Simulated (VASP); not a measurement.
# Which magnetic order does MnAs take?, part 4 of 4

Is MnAs a ferromagnet or an antiferromagnet at this level? The start is a cell from a database of measured crystal structures.

VASP 6.6.1, plane waves and PAW; the level of theory is named at each step.

Still holding for the runs below: The k-mesh is coarse for a metal.

So far, largest spin moment in the PAW sphere (μB): step 2 (magnetic order, start order fm, signs ++++, LDA, DFT+U, from parallel moments) 3.83; step 3 (magnetic order, start order AFM 1, signs +-+-) 3.75; step 4 (magnetic order, start order AFM 2, signs ++--) 3.77; step 5 (magnetic order, start order AFM 3, signs +--+) 3.8; step 6 (magnetic order, start order ferri 4, signs +++-) 3.84.

The database entry behind the starting cell differs from later determinations by our own check (0.1 to 0.3 % short, probably kX units), so it need not match the best structure at ambient conditions.

### 10. Magnetic order, other settings

This step: LDA, DFT+U (Mn d 3 eV), spin-polarised, from parallel moments; plane waves and PAW (As, Mn) (VASP 6.6.1).

The run is repeated with some settings moved, to see what they change.

INCAR

```
SYSTEM = MnAs
PREC = Accurate
ENCUT = 350
EDIFF = 1E-04
NELM = 120
ISMEAR = 0
SIGMA = 0.05
LREAL = .FALSE.
ALGO = Fast
GGA = CA
NBANDS = 46
ISPIN = 2
MAGMOM = 0 0 0 0 4 4 4 4
LDAU = .TRUE.
LDAUTYPE = 2
LDAUL = -1 2
LDAUU = 0 3
LDAUJ = 0 0
LDAUPRINT = 1
LASPH = .TRUE.
LMAXMIX = 4
LORBIT = 11
LWAVE = .FALSE.
LCHARG = .FALSE.
```

POSCAR

```
MnAs
1.0
    7.4200000000      0.0000000000      0.0000000000
   -1.8550000000      3.2129542480      0.0000000000
    0.0000000000      0.0000000000      5.6910000000
As Mn
4 4
Direct
    0.3333333334      0.3333333333      0.7500000000
    0.8333333333      0.3333333333      0.7500000000
    0.1666666666      0.6666666667      0.2500000000
    0.6666666666      0.6666666667      0.2500000000
    0.0000000000      0.0000000000      0.5000000000
    0.5000000000      0.0000000000      0.5000000000
    0.0000000000      0.0000000000      0.0000000000
    0.5000000000      0.0000000000      0.0000000000
```

KPOINTS

```
Automatic mesh
0
Monkhorst-Pack
5 5 3
0 0 0
```

The projector-augmented-wave data sets are As and Mn (LDA family, release 64).

Started as:

```
$ mpirun -np 1 vasp_std
```

What it wrote:

```text
[... set-up lines as in an earlier step ...]
 entering main loop
       N       E                     dE             d eps       ncg     rms          rms(c)
DAV:   1     0.337747163223E+03    0.33775E+03   -0.13586E+04  3312   0.803E+02
DAV:   2    -0.240998218138E+02   -0.36185E+03   -0.33494E+03  3312   0.248E+02
DAV:   3    -0.569808804526E+02   -0.32881E+02   -0.30295E+02  4630   0.924E+01
DAV:   4    -0.584887396537E+02   -0.15079E+01   -0.14933E+01  5250   0.213E+01
DAV:   5    -0.585017326642E+02   -0.12993E-01   -0.12988E-01  5170   0.255E+00    0.220E+01
RMM:   6    -0.568487044083E+02    0.16530E+01   -0.38400E+01  3577   0.521E+01    0.343E+01
RMM:   7    -0.540470781970E+02    0.28016E+01   -0.59485E+00  3379   0.238E+01    0.107E+01
RMM:   8    -0.540818817802E+02   -0.34804E-01   -0.86543E-01  4020   0.595E+00    0.464E+00
RMM:   9    -0.540803697720E+02    0.15120E-02   -0.32476E-01  4363   0.202E+00    0.193E+00
RMM:  10    -0.540882612692E+02   -0.78915E-02   -0.32030E-02  4683   0.945E-01    0.892E-01
RMM:  11    -0.540894446600E+02   -0.11834E-02   -0.87642E-03  4391   0.571E-01    0.202E-01
RMM:  12    -0.540896250809E+02   -0.18042E-03   -0.15849E-03  3965   0.150E-01    0.962E-02
RMM:  13    -0.540896632032E+02   -0.38122E-04   -0.22756E-04  2848   0.102E-01
   1 F= -.54089663E+02 E0= -.54088597E+02  d E =-.213288E-02  mag=    14.8788
```

It took 71 s on 1 MPI rank of AMD EPYC 9R45, shared host; peak memory 0.2 GiB.

OUTCAR, selected parts (step 10):

```text
   k-points           NKPTS =     18   k-points in BZ     NKDIM =     18   number of bands    NBANDS=     46

   NELECT =      48.0000    total number of electrons

atom =   5  type =  2  l = 2

 onsite density matrix

spin component  1

  0.8887 -0.0001 -0.0005 -0.0313 -0.0006
 -0.0001  0.8585  0.0000  0.0002 -0.0311
 -0.0005  0.0000  0.9068  0.0000 -0.0003
 -0.0313  0.0002  0.0000  0.8587 -0.0001
 -0.0006 -0.0311 -0.0003 -0.0001  0.8893

spin component  2

  0.1009 -0.0007 -0.0000  0.0639 -0.0003
 -0.0007  0.1429 -0.0007 -0.0002  0.0647
 -0.0000 -0.0007  0.1359 -0.0012 -0.0000
  0.0639 -0.0002 -0.0012  0.1427 -0.0007
 -0.0003  0.0647 -0.0000 -0.0007  0.1012

 occupancies and eigenvectors

  o =  0.0538  v =  0.0000  0.0000  0.0000  0.0000  0.0000 -0.4038 -0.5107  0.0000  0.2948  0.6994      0.0000  0.0000  0.0000  0.0000  0.0000  0.0000  0.0000  0.0000  0.0000  0.0000
  o =  0.0548  v =  0.0000  0.0000  0.0000  0.0000  0.0000  0.7017 -0.2930 -0.0099 -0.5075  0.4051      0.0000  0.0000  0.0000  0.0000  0.0000  0.0000  0.0000  0.0000  0.0000  0.0000
  o =  0.1359  v =  0.0000  0.0000  0.0000  0.0000  0.0000 -0.0185 -0.0063 -0.9997 -0.0109 -0.0107      0.0000  0.0000  0.0000  0.0000  0.0000  0.0000  0.0000  0.0000  0.0000  0.0000
  o =  0.1885  v =  0.0000  0.0000  0.0000  0.0000  0.0000 -0.5073 -0.4051  0.0227 -0.7016 -0.2929      0.0000  0.0000  0.0000  0.0000  0.0000  0.0000  0.0000  0.0000  0.0000  0.0000
  o =  0.1905  v =  0.0000  0.0000  0.0000  0.0000  0.0000 -0.2948  0.6994 -0.0000 -0.4038  0.5107      0.0000  0.0000  0.0000  0.0000  0.0000  0.0000  0.0000  0.0000  0.0000  0.0000
  o =  0.8389  v =  0.4638  0.4223  0.0044  0.7314  0.2677  0.0000  0.0000  0.0000  0.0000  0.0000      0.0000  0.0000  0.0000  0.0000  0.0000  0.0000  0.0000  0.0000  0.0000  0.0000
  o =  0.8392  v = -0.2621  0.7375 -0.0000 -0.4258  0.4540  0.0000  0.0000  0.0000  0.0000  0.0000      0.0000  0.0000  0.0000  0.0000  0.0000  0.0000  0.0000  0.0000  0.0000  0.0000
  o =  0.9066  v =  0.2247 -0.0847  0.9508 -0.1467  0.1297  0.0000  0.0000  0.0000  0.0000  0.0000      0.0000  0.0000  0.0000  0.0000  0.0000  0.0000  0.0000  0.0000  0.0000  0.0000
  o =  0.9084  v = -0.6960  0.2540  0.3098  0.4399 -0.4019  0.0000  0.0000  0.0000  0.0000  0.0000      0.0000  0.0000  0.0000  0.0000  0.0000  0.0000  0.0000  0.0000  0.0000  0.0000
  o =  0.9088  v = -0.4258 -0.4540 -0.0000  0.2621  0.7375  0.0000  0.0000  0.0000  0.0000  0.0000      0.0000  0.0000  0.0000  0.0000  0.0000  0.0000  0.0000  0.0000  0.0000  0.0000

atom =   6  type =  2  l = 2

 onsite density matrix

spin component  1

spin component  2

 occupancies and eigenvectors

atom =   7  type =  2  l = 2

 onsite density matrix

spin component  1

  0.8887  0.0001 -0.0005  0.0313 -0.0006
  0.0001  0.8585 -0.0000  0.0002  0.0311
 -0.0005 -0.0000  0.9068 -0.0000 -0.0003
  0.0313  0.0002 -0.0000  0.8587  0.0001
 -0.0006  0.0311 -0.0003  0.0001  0.8893

spin component  2

  0.1009  0.0007 -0.0000 -0.0639 -0.0003
  0.0007  0.1429  0.0007 -0.0002 -0.0647
 -0.0000  0.0007  0.1359  0.0012 -0.0000
 -0.0639 -0.0002  0.0012  0.1427  0.0007
 -0.0003 -0.0647 -0.0000  0.0007  0.1012

 occupancies and eigenvectors

  o =  0.0538  v =  0.0000  0.0000  0.0000  0.0000  0.0000 -0.4038  0.5107  0.0000 -0.2948  0.6994      0.0000  0.0000  0.0000  0.0000  0.0000  0.0000  0.0000  0.0000  0.0000  0.0000
  o =  0.0548  v =  0.0000  0.0000  0.0000  0.0000  0.0000  0.7017  0.2930 -0.0099  0.5075  0.4051      0.0000  0.0000  0.0000  0.0000  0.0000  0.0000  0.0000  0.0000  0.0000  0.0000
  o =  0.1359  v =  0.0000  0.0000  0.0000  0.0000  0.0000 -0.0185  0.0063 -0.9997  0.0109 -0.0107      0.0000  0.0000  0.0000  0.0000  0.0000  0.0000  0.0000  0.0000  0.0000  0.0000
  o =  0.1885  v =  0.0000  0.0000  0.0000  0.0000  0.0000 -0.5073  0.4051  0.0227  0.7016 -0.2929      0.0000  0.0000  0.0000  0.0000  0.0000  0.0000  0.0000  0.0000  0.0000  0.0000
  o =  0.1905  v =  0.0000  0.0000  0.0000  0.0000  0.0000 -0.2948 -0.6994 -0.0000  0.4038  0.5107      0.0000  0.0000  0.0000  0.0000  0.0000  0.0000  0.0000  0.0000  0.0000  0.0000
  o =  0.8389  v =  0.4638 -0.4223  0.0044 -0.7314  0.2677  0.0000  0.0000  0.0000  0.0000  0.0000      0.0000  0.0000  0.0000  0.0000  0.0000  0.0000  0.0000  0.0000  0.0000  0.0000
  o =  0.8392  v = -0.2621 -0.7375 -0.0000  0.4258  0.4540  0.0000  0.0000  0.0000  0.0000  0.0000      0.0000  0.0000  0.0000  0.0000  0.0000  0.0000  0.0000  0.0000  0.0000  0.0000
  o =  0.9066  v =  0.2247  0.0847  0.9508  0.1467  0.1297  0.0000  0.0000  0.0000  0.0000  0.0000      0.0000  0.0000  0.0000  0.0000  0.0000  0.0000  0.0000  0.0000  0.0000  0.0000
  o =  0.9084  v = -0.6960 -0.2540  0.3098 -0.4399 -0.4019  0.0000  0.0000  0.0000  0.0000  0.0000      0.0000  0.0000  0.0000  0.0000  0.0000  0.0000  0.0000  0.0000  0.0000  0.0000
  o =  0.9088  v = -0.4258  0.4540 -0.0000 -0.2621  0.7375  0.0000  0.0000  0.0000  0.0000  0.0000      0.0000  0.0000  0.0000  0.0000  0.0000  0.0000  0.0000  0.0000  0.0000  0.0000

atom =   8  type =  2  l = 2

 onsite density matrix

spin component  1

spin component  2

 occupancies and eigenvectors

 E-fermi :   5.8321

 spin component 1
 k-point     1 :       0.0000    0.0000    0.0000
  band No.  band energies     occupation
    ...
     25       2.4986      1.00000
     26       2.6501      1.00000
     27       3.6362      1.00000
     28       3.8214      1.00000
     29       4.0706      1.00000
     30       6.0951      0.00000
     31       6.2909      0.00000
     32       6.2913      0.00000
     33       7.2475      0.00000
     34       8.0905      0.00000
    ...

 k-point     2 :       0.2000    0.0000    0.0000
  band No.  band energies     occupation
    ...
     26       3.2160      1.00000
     27       3.8021      1.00000
     28       3.9196      1.00000
     29       4.3460      1.00000
     30       5.4196      1.00000
     31       5.9961      0.00000
     32       6.4307      0.00000
     33       7.2799      0.00000
     34       7.3466      0.00000
     35       8.1337      0.00000
    ...

  Total       -1.1728746     -1.1844860     -1.4302350      0.0100557      0.0000000      0.0000000
  in kB      -13.8504902    -13.9876085    -16.8896616      0.1187479      0.0000000      0.0000000
  external PRESSURE =     -14.9092534 kB  Pullay stress =       0.0000000 kB

 POSITION                                       TOTAL-FORCE (eV/Angst)
 -----------------------------------------------------------------------------------
      1.85500      1.07098      4.26825        -0.038313     -0.022120     -0.000000
      5.56500      1.07098      4.26825        -0.038313     -0.022120     -0.000000
     -0.00000      2.14197      1.42275         0.038313      0.022120      0.000000
      3.71000      2.14197      1.42275         0.038313      0.022120      0.000000
      0.00000      0.00000      2.84550        -0.000000      0.000000      0.000000
      3.71000      0.00000      2.84550        -0.000000      0.000000      0.000000
      0.00000      0.00000      0.00000        -0.000000     -0.000000      0.000000
      3.71000      0.00000      0.00000        -0.000000     -0.000000     -0.000000
 -----------------------------------------------------------------------------------
    total drift:                                0.000000     -0.000000     -0.000000

  FREE ENERGIE OF THE ION-ELECTRON SYSTEM (eV)
  ---------------------------------------------------
  free  energy   TOTEN  =       -54.0896632032 eV

  energy  without entropy=      -54.0875303264  energy(sigma->0) =      -54.08859676

 magnetization (x)
# of ion       s       p       d       tot
------------------------------------------
    1        0.018  -0.184   0.009  -0.157
    2        0.018  -0.184   0.009  -0.157
    3        0.018  -0.184   0.009  -0.157
    4        0.018  -0.184   0.009  -0.157
    5        0.033   0.024   3.769   3.826
    6        0.033   0.024   3.769   3.826
    7        0.033   0.024   3.769   3.826
    8        0.033   0.024   3.769   3.826
--------------------------------------------------
tot          0.202  -0.639  15.111  14.675

[... 8 parts as in an earlier step ...]

[... 13 further parts left out ...]
```

Settings moved on purpose: EDIFF = 1E-04. The run ended without an error; the comparison shows what it cost.

Against the run that it repeats, NBANDS, ALGO and AMIX also differ.

The two runs compared:

| quantity | this run | the run it repeats | difference |
| --- | --- | --- | --- |
| energy at zero smearing (eV) | -54.089 | -54.089 | 2.1e-5 |
| free energy (TOTEN) (eV) | -54.090 | -54.090 | 1.9e-5 |
| Fermi energy (eV) | 5.8321 | 5.8324 | -3.0e-4 |
| moment of the cell, from the last line of the log (μB) | 14.879 | 14.882 | -0.00270 |
| electronic cycles | 13 | 16 | -3 |

The energy stays within 0.1 meV an atom.

### 11. Results

```json
{
 "mean moment in the lowest run": "3.83 μB",
 "constant fitted for the nearest pairs": "-1.43 meV"
}
```

**Reading.** The lowest run started as fm and holds 3.83 μB on average over the atoms that were given a moment; the next state, from ferri 4, lies 97.9 meV a magnetic atom higher. It ends with the signs ++++ and a net moment of 14.88 μB a cell: the moments given at the start all parallel. The cell was not relaxed for each state; the pressures of the magnetic ones run from -2.8 to -1.1 GPa, which can move the order. The fit leaves 0.82 meV a magnetic atom unexplained; shells that turn over together are lumped into one constant. On this k mesh the moments and energy differences of a metal are not converged, and no denser mesh was tried, so the order found is tentative. No other collinear orders were tried, and their comparison leaves spin-orbit coupling out.

[Lines on the potential files, build, host, timing and source positions are cut from VASP's logs without a mark.]

[Logs are printed without paths, hosts, clocks, repeated set-up lines and the standing remarks that a program may print on its own settings, such as how far it seeks lower states.]

[Hosts, paths, dates, database ids (printed as entryN), source tags and the programs' standing remarks are cut or masked in the printed files.]

[In band tables of VASP the shares of atoms and orbitals are scaled to a sum of 1 inside the atoms' spheres.]

[Runs that stopped without an error message from VASP are left out.]
